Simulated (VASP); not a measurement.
# A VASP study of CaCuC (PBEsol): structure first, properties next, part 3 of 5

Aim: relax CaCuC, then compute properties on the relaxed cell. The cell is invented: it takes the structure of a Materials Project entry for CaCuSi (space group 187 there), with some of its atoms replaced by other elements, volume scaled by an estimate. It may not be a known or stable phase.

VASP 6.6.1; PBEsol; plane waves and PAW (Cu, Ca_sv, C); invented cell.

Still holding for the runs below: This run has no spin polarisation. Its electron count is odd, so without a moment it is a metal by construction.

So far. Step 3 (Relaxing cell and atoms (PBEsol)): It ends with forces that vanish by symmetry and a pressure of -0.01 GPa. Step 4 (Single point with fields (PBEsol)): In this run the pressure is -0.08 GPa, small enough to go on.

## 5. Band structure (PBEsol)

The mesh alone shows little of the dispersion and can miss band extrema, so KPOINTS_OPT adds a path through the symmetry points after the self-consistent cycle.

Input file INCAR:

```
SYSTEM = CaCuC
PREC = Accurate
ENCUT = 520
EDIFF = 1E-06
NELM = 100
ISMEAR = -1
SIGMA = 0.05
LREAL = .FALSE.
ALGO = Normal
GGA = PS
NBANDS = 25
LORBIT = 11
LWAVE = .FALSE.
LCHARG = .FALSE.
```

Input file POSCAR:

```
CaCuC
1.0
    3.4600546170     -0.0000000767      0.0000000000
   -1.7300269607      2.9964952586      0.0000000000
    0.0000000000      0.0000000000      4.0294331628
Cu Ca C
1 1 1
Direct
    0.6666666700      0.3333333300      0.5000000000
    0.0000000000      0.0000000000      0.0000000000
    0.3333333300      0.6666666700      0.5000000000
```

Input file KPOINTS:

```
Automatic mesh
0
Gamma
7 7 6
0 0 0
```

Input file KPOINTS_OPT:

```
Line mode
16
Line-mode
Reciprocal
  0.00000000   0.00000000   0.00000000 GAMMA
  0.50000000   0.00000000   0.00000000 M

  0.50000000   0.00000000   0.00000000 M
  0.33333333   0.33333333   0.00000000 K

  0.33333333   0.33333333   0.00000000 K
  0.00000000   0.00000000   0.00000000 GAMMA

  0.00000000   0.00000000   0.00000000 GAMMA
  0.00000000   0.00000000   0.50000000 A

  0.00000000   0.00000000   0.50000000 A
  0.50000000   0.00000000   0.50000000 L

  0.50000000   0.00000000   0.50000000 L
  0.33333333   0.33333333   0.50000000 H

  0.33333333   0.33333333   0.50000000 H
  0.00000000   0.00000000   0.50000000 A

  0.50000000   0.00000000   0.50000000 L
  0.50000000   0.00000000   0.00000000 M

  0.33333333   0.33333333   0.00000000 K
  0.33333333   0.33333333   0.50000000 H
```

PAW data sets: Cu, Ca_sv and C (PBE family, release 64).

On the command line:

```console
mpirun -np 1 vasp_std
```

The program printed:

```text
[... set-up lines as in an earlier step ...]
 entering main loop
       N       E                     dE             d eps       ncg     rms          rms(c)
DAV:   1     0.184372589012E+03    0.18437E+03   -0.11370E+04  1648   0.127E+03
DAV:   2    -0.685245559076E+01   -0.19123E+03   -0.17905E+03  1676   0.301E+02
DAV:   3    -0.194456961979E+02   -0.12593E+02   -0.11964E+02  1899   0.775E+01
DAV:   4    -0.200401031335E+02   -0.59441E+00   -0.59048E+00  2278   0.147E+01
DAV:   5    -0.200538478973E+02   -0.13745E-01   -0.13742E-01  2015   0.223E+00    0.207E+01
DAV:   6    -0.251973880168E+02   -0.51435E+01   -0.13762E+02  2086   0.192E+02    0.174E+01
DAV:   7    -0.158448027821E+02    0.93526E+01   -0.18084E+01  1888   0.755E+01    0.582E+00
DAV:   8    -0.151661907397E+02    0.67861E+00   -0.29835E+00  2201   0.336E+01    0.164E+00
DAV:   9    -0.152051815122E+02   -0.38991E-01   -0.52154E-01  2398   0.129E+01    0.152E+00
DAV:  10    -0.151610174505E+02    0.44164E-01   -0.12567E-01  2068   0.797E+00    0.131E-01
DAV:  11    -0.151619283252E+02   -0.91087E-03   -0.11890E-02  2144   0.647E-01    0.836E-02
DAV:  12    -0.151619913484E+02   -0.63023E-04   -0.56376E-04  2418   0.363E-01    0.759E-02
DAV:  13    -0.151619224031E+02    0.68945E-04   -0.36071E-04  2284   0.364E-01    0.111E-02
DAV:  14    -0.151619215890E+02    0.81413E-06   -0.15754E-05  2248   0.311E-02    0.812E-03
DAV:  15    -0.151619201538E+02    0.14352E-05   -0.44498E-06  1782   0.403E-02    0.105E-03
DAV:  16    -0.151619201668E+02   -0.12940E-07   -0.41046E-07   878   0.610E-03
   1 F= -.15161920E+02 E0= -.15156398E+02  d E =-.110449E-01
 Start KPOINTS_OPT (optional k-point list driver)
k-point batch [1-32\144]
       N       E                     dE             ncg
DAV:   1     0.179497904460E+04   -0.19294E+05     1664
DAV:   2    -0.410790768371E+04   -0.59029E+04     1698
DAV:   3    -0.449732424496E+04   -0.38942E+03     1931
DAV:   4    -0.451362921154E+04   -0.16305E+02     2237
DAV:   5    -0.451397231098E+04   -0.34310E+00     2030
DAV:   6    -0.451398692720E+04   -0.14616E-01     2232
DAV:   7    -0.451398707593E+04   -0.14873E-03     2096
DAV:   8    -0.451398707829E+04   -0.23581E-05     1495
DAV:   9    -0.451398707837E+04   -0.83422E-07     1127
[...]
k-point batch [129-144\144]
       N       E                     dE             ncg
DAV:   1     0.159300520176E+05   -0.15087E+05      824
DAV:   2     0.129658431553E+05   -0.29642E+04      883
DAV:   3     0.127699745426E+05   -0.19587E+03      908
DAV:   4     0.127623811041E+05   -0.75934E+01     1151
DAV:   5     0.127621927664E+05   -0.18834E+00     1000
DAV:   6     0.127621844460E+05   -0.83204E-02     1113
DAV:   7     0.127621843978E+05   -0.48151E-04     1000
DAV:   8     0.127621843970E+05   -0.83962E-06      686
```

It took 47 s on 1 MPI rank of Intel Xeon 6975P-C (Granite Rapids), shared host; peak memory 0.21 GiB.

From OUTCAR (step 5):

```text
   k-points           NKPTS =     32   k-points in BZ     NKDIM =     32   number of bands    NBANDS=     25

   NELECT =      25.0000    total number of electrons

 E-fermi :   5.4778

 k-point     1 :       0.0000    0.0000    0.0000
  band No.  band energies     occupation
    ...
      7       0.6310      2.00000
      8       1.3161      2.00000
      9       2.0285      2.00000
     10       2.0285      2.00000
     11       4.0845      2.00000
     12       6.6481      0.00000
     13       6.7928      0.00000
     14       6.7928      0.00000
     15       8.8727      0.00000
     16      10.2678      0.00000
    ...

  Total       -0.0056901     -0.0056901     -0.0194102     -0.0000000      0.0000000      0.0000000
  in kB       -0.2182166     -0.2182166     -0.7443882     -0.0000000      0.0000000      0.0000000
  external PRESSURE =      -0.3936071 kB  Pullay stress =       0.0000000 kB

 POSITION                                       TOTAL-FORCE (eV/Angst)
 -----------------------------------------------------------------------------------
      1.73003      0.99883      2.01472         0.000000      0.000000      0.000000
      0.00000      0.00000      0.00000        -0.000000      0.000000      0.000000
      0.00000      1.99766      2.01472        -0.000000     -0.000000      0.000000
 -----------------------------------------------------------------------------------
    total drift:                               -0.000003      0.000002      0.000000

  FREE ENERGIE OF THE ION-ELECTRON SYSTEM (eV)
  ---------------------------------------------------
  free  energy   TOTEN  =       -15.1619201668 eV

  energy  without entropy=      -15.1508752725  energy(sigma->0) =      -15.15639772

[... 8 parts as in an earlier step ...]

[... 8 further parts left out ...]
```

This step gave:

| Quantity | Value |
| --- | --- |
| SCF cycles | 16 |
| bands | 25 |
| pressure | -0.03936 GPa |

Electronic bands along the path, in eV, zero at the Fermi level; # counts the bands kept:

| point | #5 | #6 | #7 | #8 | #9 | #10 | #11 | #12 |
| --- | --- | --- | --- | --- | --- | --- | --- | --- |
| Γ | -3.45 | -1.39 | 1.17 | 1.31 | 1.31 | 3.39 | 4.79 | 4.79 |
| 0.47 of the way | -3.50 | -1.06 | -0.99 | 0.58 | 1.79 | 3.78 | 5.11 | 5.14 |
| M | -3.57 | -3.18 | -0.54 | -0.46 | 1.70 | 4.18 | 4.93 | 5.14 |
| 0.47 of the way | -3.54 | -3.30 | -1.60 | -0.21 | 2.46 | 3.05 | 4.49 | 5.81 |
| K | -3.51 | -3.51 | -2.72 | 0.25 | 2.10 | 3.52 | 3.79 | 5.50 |
| 0.47 of the way | -3.51 | -1.65 | -0.80 | -0.57 | 2.41 | 3.54 | 4.24 | 5.52 |
| Γ | -3.45 | -1.39 | 1.17 | 1.31 | 1.31 | 3.39 | 4.79 | 4.79 |
| 0.47 of the way | -3.47 | -2.57 | 1.58 | 1.58 | 2.26 | 3.99 | 4.23 | 4.23 |
| A | -3.50 | -3.35 | 2.01 | 2.01 | 3.11 | 3.89 | 3.89 | 4.71 |
| 0.47 of the way | -3.36 | -2.59 | -0.65 | 0.40 | 1.80 | 4.33 | 4.62 | 4.77 |
| L | -3.37 | -3.10 | -1.13 | -0.76 | 0.17 | 4.69 | 5.40 | 6.42 |
| 0.47 of the way | -3.35 | -3.21 | -1.71 | -0.71 | 0.36 | 5.00 | 5.48 | 6.31 |
| H | -3.33 | -2.80 | -2.80 | -0.63 | 0.62 | 5.26 | 5.71 | 6.09 |
| 0.47 of the way | -3.37 | -1.99 | -1.56 | -0.53 | 1.27 | 4.56 | 4.89 | 5.51 |
| A | -3.50 | -3.35 | 2.01 | 2.01 | 3.11 | 3.89 | 3.89 | 4.71 |
| jump to L | -3.37 | -3.10 | -1.13 | -0.76 | 0.17 | 4.69 | 5.40 | 6.42 |
| 0.47 of the way | -3.53 | -3.16 | -0.88 | -0.60 | 0.86 | 4.02 | 5.64 | 5.81 |
| M | -3.57 | -3.18 | -0.54 | -0.46 | 1.70 | 4.18 | 4.93 | 5.14 |
| jump to K | -3.51 | -3.51 | -2.72 | 0.25 | 2.10 | 3.52 | 3.79 | 5.50 |
| 0.47 of the way | -3.54 | -3.21 | -2.75 | -0.21 | 1.26 | 4.57 | 4.77 | 5.64 |
| H | -3.33 | -2.80 | -2.80 | -0.63 | 0.62 | 5.26 | 5.71 | 6.09 |

Of the projections kept (Cu, Ca, C), the largest for each band there; the rest of the weight can lie on other orbitals:

| point | #5 | #6 | #7 | #8 | #9 | #10 | #11 | #12 |
| --- | --- | --- | --- | --- | --- | --- | --- | --- |
| Γ | Cu 0.99 | C 0.68 | Ca 0.52 | Cu 0.46 | Cu 0.46 | Ca 0.39 | Ca 0.69 | Ca 0.69 |
| M | Cu 0.98 | Cu 0.95 | C 0.49 | Cu 0.44 | Ca 0.69 | Ca 0.42 | Ca 0.51 | Ca 0.92 |
| K | Cu 0.70 | Cu 0.99 | Cu 0.97 | Cu 0.44 | Ca 0.71 | Ca 0.60 | Ca 0.90 | Ca 0.86 |
| Γ | Cu 0.99 | C 0.68 | Ca 0.52 | Cu 0.46 | Cu 0.46 | Ca 0.39 | Ca 0.69 | Ca 0.69 |
| A | Cu 0.99 | Cu 0.99 | Cu 0.51 | Cu 0.51 | Ca 0.68 | Ca 0.94 | Ca 0.94 | Ca 0.83 |
| L | Cu 0.98 | Cu 0.94 | Cu 0.46 | Cu 0.51 | Ca 0.63 | Ca 0.55 | Ca 0.91 | Ca 1.00 |

There is no gap at this level.

Of the bands kept, 2 cross the Fermi level on this path.

## 6. Total and projected DOS (PBEsol)

Here the states are counted by energy and projected on the atoms. The mesh is finer than in the run before.

INCAR, as its differences from that of step 5:

```diff
@@ -5,3 +5,3 @@
 NELM = 100
-ISMEAR = -1
+ISMEAR = -5
 SIGMA = 0.05
@@ -14 +14,2 @@
 LCHARG = .FALSE.
+NEDOS = 2001
```

POSCAR is that of step 5.

Input file KPOINTS:

```
Automatic mesh
0
Gamma
11 11 8
0 0 0
```

On the command line:

```console
mpirun -np 1 vasp_std
```

The program printed:

```text
[... set-up lines as in an earlier step ...]
 entering main loop
       N       E                     dE             d eps       ncg     rms          rms(c)
DAV:   1     0.183244341515E+03    0.18324E+03   -0.11458E+04  4096   0.125E+03
DAV:   2    -0.713396509427E+01   -0.19038E+03   -0.17874E+03  4199   0.302E+02
DAV:   3    -0.194269556146E+02   -0.12293E+02   -0.11706E+02  4815   0.764E+01
DAV:   4    -0.200146969120E+02   -0.58774E+00   -0.58436E+00  5561   0.147E+01
DAV:   5    -0.200317552079E+02   -0.17058E-01   -0.17049E-01  5206   0.245E+00    0.207E+01
DAV:   6    -0.251893127791E+02   -0.51576E+01   -0.13941E+02  5257   0.192E+02    0.174E+01
DAV:   7    -0.158467184788E+02    0.93426E+01   -0.18059E+01  4715   0.754E+01    0.582E+00
DAV:   8    -0.151577915440E+02    0.68893E+00   -0.31180E+00  5452   0.343E+01    0.172E+00
DAV:   9    -0.152375808546E+02   -0.79789E-01   -0.74510E-01  5641   0.171E+01    0.213E+00
DAV:  10    -0.151495982704E+02    0.87983E-01   -0.24588E-01  4953   0.113E+01    0.123E-01
DAV:  11    -0.151514924722E+02   -0.18942E-02   -0.20562E-02  4620   0.796E-01    0.104E-01
DAV:  12    -0.151514567711E+02    0.35701E-04   -0.42712E-04  6550   0.252E-01    0.541E-02
DAV:  13    -0.151514630749E+02   -0.63037E-05   -0.72876E-05  5435   0.658E-02    0.110E-02
DAV:  14    -0.151514582049E+02    0.48700E-05   -0.97509E-06  5431   0.520E-02    0.601E-03
DAV:  15    -0.151514568761E+02    0.13289E-05   -0.29013E-06  3473   0.301E-02    0.209E-03
DAV:  16    -0.151514567984E+02    0.77697E-07   -0.15659E-07  2235   0.891E-03
   1 F= -.15151457E+02 E0= -.15151457E+02  d E =0.000000E+00
 -----------------------------------------------------------------------------
|                                                                             |
|           W    W    AA    RRRRR   N    N  II  N    N   GGGG   !!!           |
|           W    W   A  A   R    R  NN   N  II  NN   N  G    G  !!!           |
|           W    W  A    A  R    R  N N  N  II  N N  N  G       !!!           |
|           W WW W  AAAAAA  RRRRR   N  N N  II  N  N N  G  GGG   !            |
|           WW  WW  A    A  R   R   N   NN  II  N   NN  G    G                |
|           W    W  A    A  R    R  N    N  II  N    N   GGGG   !!!           |
|                                                                             |
|     Tetrahedron method does not include variations of the Fermi             |
|     occupations, so forces and stress will be inaccurate. We suggest        |
|     using a different smearing scheme ISMEAR = 1 or 2 for metals in         |
|     relaxations.                                                            |
|                                                                             |
 -----------------------------------------------------------------------------
```

Wall time 36 s (1 MPI rank); peak memory 0.22 GiB.

OUTCAR, selected parts (step 6):

```text
   k-points           NKPTS =     80   k-points in BZ     NKDIM =     80   number of bands    NBANDS=     25

   NELECT =      25.0000    total number of electrons

 E-fermi :   5.2635

 k-point     1 :       0.0000    0.0000    0.0000
  band No.  band energies     occupation
    ...
      7       0.6544      2.00000
      8       1.3164      2.00000
      9       2.0341      2.00000
     10       2.0341      2.00000
     11       4.0733      2.00000
     12       6.6399      0.00000
     13       6.8014      0.00000
     14       6.8014      0.00000
     15       8.8759      0.00000
     16      10.2649      0.00000
    ...

  Total        0.1540005      0.1540005     -0.1605391      0.0000000     -0.0000000      0.0000000
  in kB        5.9059850      5.9059851     -6.1567416      0.0000006     -0.0000000      0.0000000
  external PRESSURE =       1.8850762 kB  Pullay stress =       0.0000000 kB

 POSITION                                       TOTAL-FORCE (eV/Angst)
 -----------------------------------------------------------------------------------
      1.73003      0.99883      2.01472        -0.000000      0.000000      0.000000
      0.00000      0.00000      0.00000         0.000000     -0.000000      0.000000
      0.00000      1.99766      2.01472         0.000000     -0.000000      0.000000
 -----------------------------------------------------------------------------------
    total drift:                               -0.000003      0.000002      0.000000

  FREE ENERGIE OF THE ION-ELECTRON SYSTEM (eV)
  ---------------------------------------------------
  free  energy   TOTEN  =       -15.1514567984 eV

  energy  without entropy=      -15.1514567984  energy(sigma->0) =      -15.15145680

[... 6 parts as in an earlier step ...]

[... 10 further parts left out ...]
```

With tetrahedra the forces and stress of a metal are not exact derivatives of the energy.

This step gave:

| Quantity | Value |
| --- | --- |
| irreducible k-points | 80 |
| free energy (TOTEN) | -15.15 eV |
| Fermi energy | 5.263 eV |
| pressure | 0.1885 GPa |
| DOS at the Fermi level | 1.191 states/eV/cell |

The density of states has structure finer than the step of the table below, so its rows give means over 0.5 eV, whole bins alone (the curve runs from -12.0 to 5.10 eV). Peaks (eV: height): total -4.70: 5.88, -4.06: 12.3, -3.29: 31.8, 4.98: 4.79; Cu d -4.06: 8.40, -3.29: 29.1; Ca d 2.18: 0.512, 4.05: 1.26, 4.98: 2.20; C s -9.56: 1.66, 4.98: 0.338.

States under -12.0 eV and over 5.1 eV are left out. The density of states by energy, zero at the Fermi level; means over each step; values in states/eV/cell:

| energy (eV) | total | Cu d | Ca d | C s |
| --- | --- | --- | --- | --- |
| -11.5 | 0 | 0 | 0 | 0 |
| -11.0 | 0.175 | 0.00473 | 2.8e-4 | 0.0597 |
| -10.5 | 0.697 | 0.0249 | 0.00178 | 0.252 |
| -10.0 | 1.20 | 0.0615 | 0.00702 | 0.465 |
| -9.5 | 1.96 | 0.144 | 0.0171 | 0.816 |
| -9.0 | 0 | 0 | 0 | 0 |
| -8.5 | 0 | 0 | 0 | 0 |
| -8.0 | 0 | 0 | 0 | 0 |
| -7.5 | 0 | 0 | 0 | 0 |
| -7.0 | 0 | 0 | 0 | 0 |
| -6.5 | 0 | 0 | 0 | 0 |
| -6.0 | 0 | 0 | 0 | 0 |
| -5.5 | 0 | 0 | 0 | 0 |
| -5.0 | 2.18 | 0.871 | 0.0280 | 0.0175 |
| -4.5 | 2.61 | 1.36 | 0.0266 | 0.00789 |
| -4.0 | 5.51 | 3.82 | 0.0589 | 0.00293 |
| -3.5 | 9.11 | 7.94 | 0.0616 | 0.00179 |
| -3.0 | 2.70 | 2.03 | 0.0365 | 0.0104 |
| -2.5 | 1.11 | 0.593 | 0.0274 | 0.0146 |
| -2.0 | 1.33 | 0.582 | 0.0363 | 0.0213 |
| -1.5 | 1.31 | 0.426 | 0.0457 | 0.0183 |
| -1.0 | 1.82 | 0.463 | 0.0855 | 0.0173 |
| -0.5 | 2.44 | 0.589 | 0.143 | 0.0148 |
| 0.0 | 1.35 | 0.329 | 0.0906 | 0.0103 |
| 0.5 | 0.763 | 0.158 | 0.0678 | 0.00738 |
| 1.0 | 1.19 | 0.149 | 0.205 | 0.00524 |
| 1.5 | 1.08 | 0.132 | 0.244 | 0.00254 |
| 2.0 | 1.29 | 0.134 | 0.406 | 0.00455 |
| 2.5 | 1.03 | 0.0972 | 0.344 | 0.00424 |
| 3.0 | 0.172 | 0.0103 | 0.0608 | 4.4e-4 |
| 3.5 | 0.317 | 0.0154 | 0.133 | 0.00353 |
| 4.0 | 2.02 | 0.0874 | 0.882 | 0.0531 |
| 4.5 | 1.96 | 0.103 | 0.922 | 0.0640 |

The finer mesh and the other smearing move the Fermi level by -0.21 eV from the 7×7×6 run, one measure of the sampling error in the zero of the bands above.

## 7. Volume scan with PBEsol, volume scale 0.94

An equation of state needs energies on both sides of the minimum, all on one mesh and cutoff.

Input file INCAR:

```
SYSTEM = CaCuC
PREC = Accurate
ENCUT = 520
EDIFF = 1E-06
NELM = 100
ISMEAR = -1
SIGMA = 0.05
LREAL = .FALSE.
ALGO = Normal
GGA = PS
NBANDS = 18
LORBIT = 11
LWAVE = .FALSE.
LCHARG = .FALSE.
ISIF = 2
```

Input file POSCAR:

```
CaCuC
1.0
    3.3894214382     -0.0000000751      0.0000000000
   -1.6947103784      2.9353251302      0.0000000000
    0.0000000000      0.0000000000      3.9471767523
Cu Ca C
1 1 1
Direct
    0.6666666700      0.3333333300      0.5000000000
    0.0000000000      0.0000000000      0.0000000000
    0.3333333300      0.6666666700      0.5000000000
```

Input file KPOINTS:

```
Automatic mesh
0
Gamma
7 7 6
0 0 0
```

On the command line:

```console
mpirun -np 1 vasp_std
```

The program printed:

```text
[... set-up lines as in an earlier step ...]
 entering main loop
       N       E                     dE             d eps       ncg     rms          rms(c)
DAV:   1     0.179882296427E+03    0.17988E+03   -0.12478E+04  1152   0.178E+03
DAV:   2    -0.764116635748E+01   -0.18752E+03   -0.18281E+03  1182   0.366E+02
DAV:   3    -0.195378056457E+02   -0.11897E+02   -0.11601E+02  1594   0.950E+01
DAV:   4    -0.201935781374E+02   -0.65577E+00   -0.65185E+00  1798   0.189E+01
DAV:   5    -0.202206728867E+02   -0.27095E-01   -0.27079E-01  1694   0.353E+00    0.209E+01
DAV:   6    -0.246428418450E+02   -0.44222E+01   -0.19083E+02  1494   0.271E+02    0.173E+01
DAV:   7    -0.156046610880E+02    0.90382E+01   -0.25466E+01  1288   0.108E+02    0.579E+00
DAV:   8    -0.150855287771E+02    0.51913E+00   -0.50644E+00  1718   0.448E+01    0.154E+00
DAV:   9    -0.151018196007E+02   -0.16291E-01   -0.56781E-01  1908   0.824E+00    0.353E-01
DAV:  10    -0.151042351869E+02   -0.24156E-02   -0.34934E-02  1770   0.205E+00    0.400E-01
DAV:  11    -0.151009205256E+02    0.33147E-02   -0.18947E-02  1396   0.369E+00    0.118E-01
DAV:  12    -0.151010152133E+02   -0.94688E-04   -0.26395E-03  1886   0.109E+00    0.626E-02
DAV:  13    -0.151009783448E+02    0.36869E-04   -0.87434E-04  1884   0.597E-01    0.325E-02
DAV:  14    -0.151009651923E+02    0.13152E-04   -0.69619E-05  1834   0.159E-01    0.939E-03
DAV:  15    -0.151009637418E+02    0.14506E-05   -0.82963E-06  1752   0.531E-02    0.179E-03
DAV:  16    -0.151009636419E+02    0.99857E-07   -0.85830E-07   818   0.982E-03
   1 F= -.15100964E+02 E0= -.15096223E+02  d E =-.948221E-02
```

Elapsed: 12 s, on 1 MPI rank; peak memory 0.17 GiB.

Parts of OUTCAR (step 7):

```text
   ENCUT  =  520.0 eV  38.22 Ry    6.18 a.u.   6.30  6.30  7.34*2*pi/ulx,y,z

   NELECT =      25.0000    total number of electrons

 E-fermi :   6.0174

 k-point     1 :       0.0000    0.0000    0.0000
  band No.  band energies     occupation
    ...
      7       0.8642      2.00000
      8       1.6316      2.00000
      9       2.3817      2.00000
     10       2.3817      2.00000
     11       4.5691      2.00000
     12       7.2666      0.00000
     13       7.3957      0.00000
     14       7.3957      0.00000
     15       9.7703      0.00000
     16      11.0096      0.00000
    ...

  Total        2.1773907      2.1773908      1.5517759      0.0000002      0.0000000      0.0000000
  in kB       88.8338738     88.8338752     63.3098436      0.0000083      0.0000000      0.0000000
  external PRESSURE =      80.3258642 kB  Pullay stress =       0.0000000 kB

 POSITION                                       TOTAL-FORCE (eV/Angst)
 -----------------------------------------------------------------------------------
      1.69471      0.97844      1.97359        -0.000000     -0.000000      0.000000
      0.00000      0.00000      0.00000         0.000000     -0.000000      0.000000
      0.00000      1.95688      1.97359         0.000000      0.000000      0.000000
 -----------------------------------------------------------------------------------
    total drift:                                0.000001      0.000000      0.000000

  FREE ENERGIE OF THE ION-ELECTRON SYSTEM (eV)
  ---------------------------------------------------
  free  energy   TOTEN  =       -15.1009636419 eV

  energy  without entropy=      -15.0914814274  energy(sigma->0) =      -15.09622253

[... 3 parts as in an earlier step ...]

[... 13 further parts left out ...]
```

The scan keeps the cell's shape and the fractional positions fixed.

This step gave:

```yaml
bands: 18
irreducible_k_points: 32
free_energy_toten: -15.10 eV
energy_at_zero_smearing: -15.10 eV
fermi_energy: 6.017 eV
pressure: 8.033 GPa
```

The pressure here is 8.03 GPa.

(Part 3 of 5 ends here.)

[Lines on the potential files, build, host, timing and source positions are cut from VASP's logs without a mark.]

[Logs are printed without paths, hosts, clocks, repeated set-up lines and the standing remarks that a program may print on its own settings, such as how far it seeks lower states.]

[Hosts, paths, dates, database ids (printed as entryN), source tags and the programs' standing remarks are cut or masked in the printed files.]

[A measured line is paired with the nearest computed mode of its activity, which favours agreement.]

[In band tables of VASP the shares of atoms and orbitals are scaled to a sum of 1 inside the atoms' spheres.]
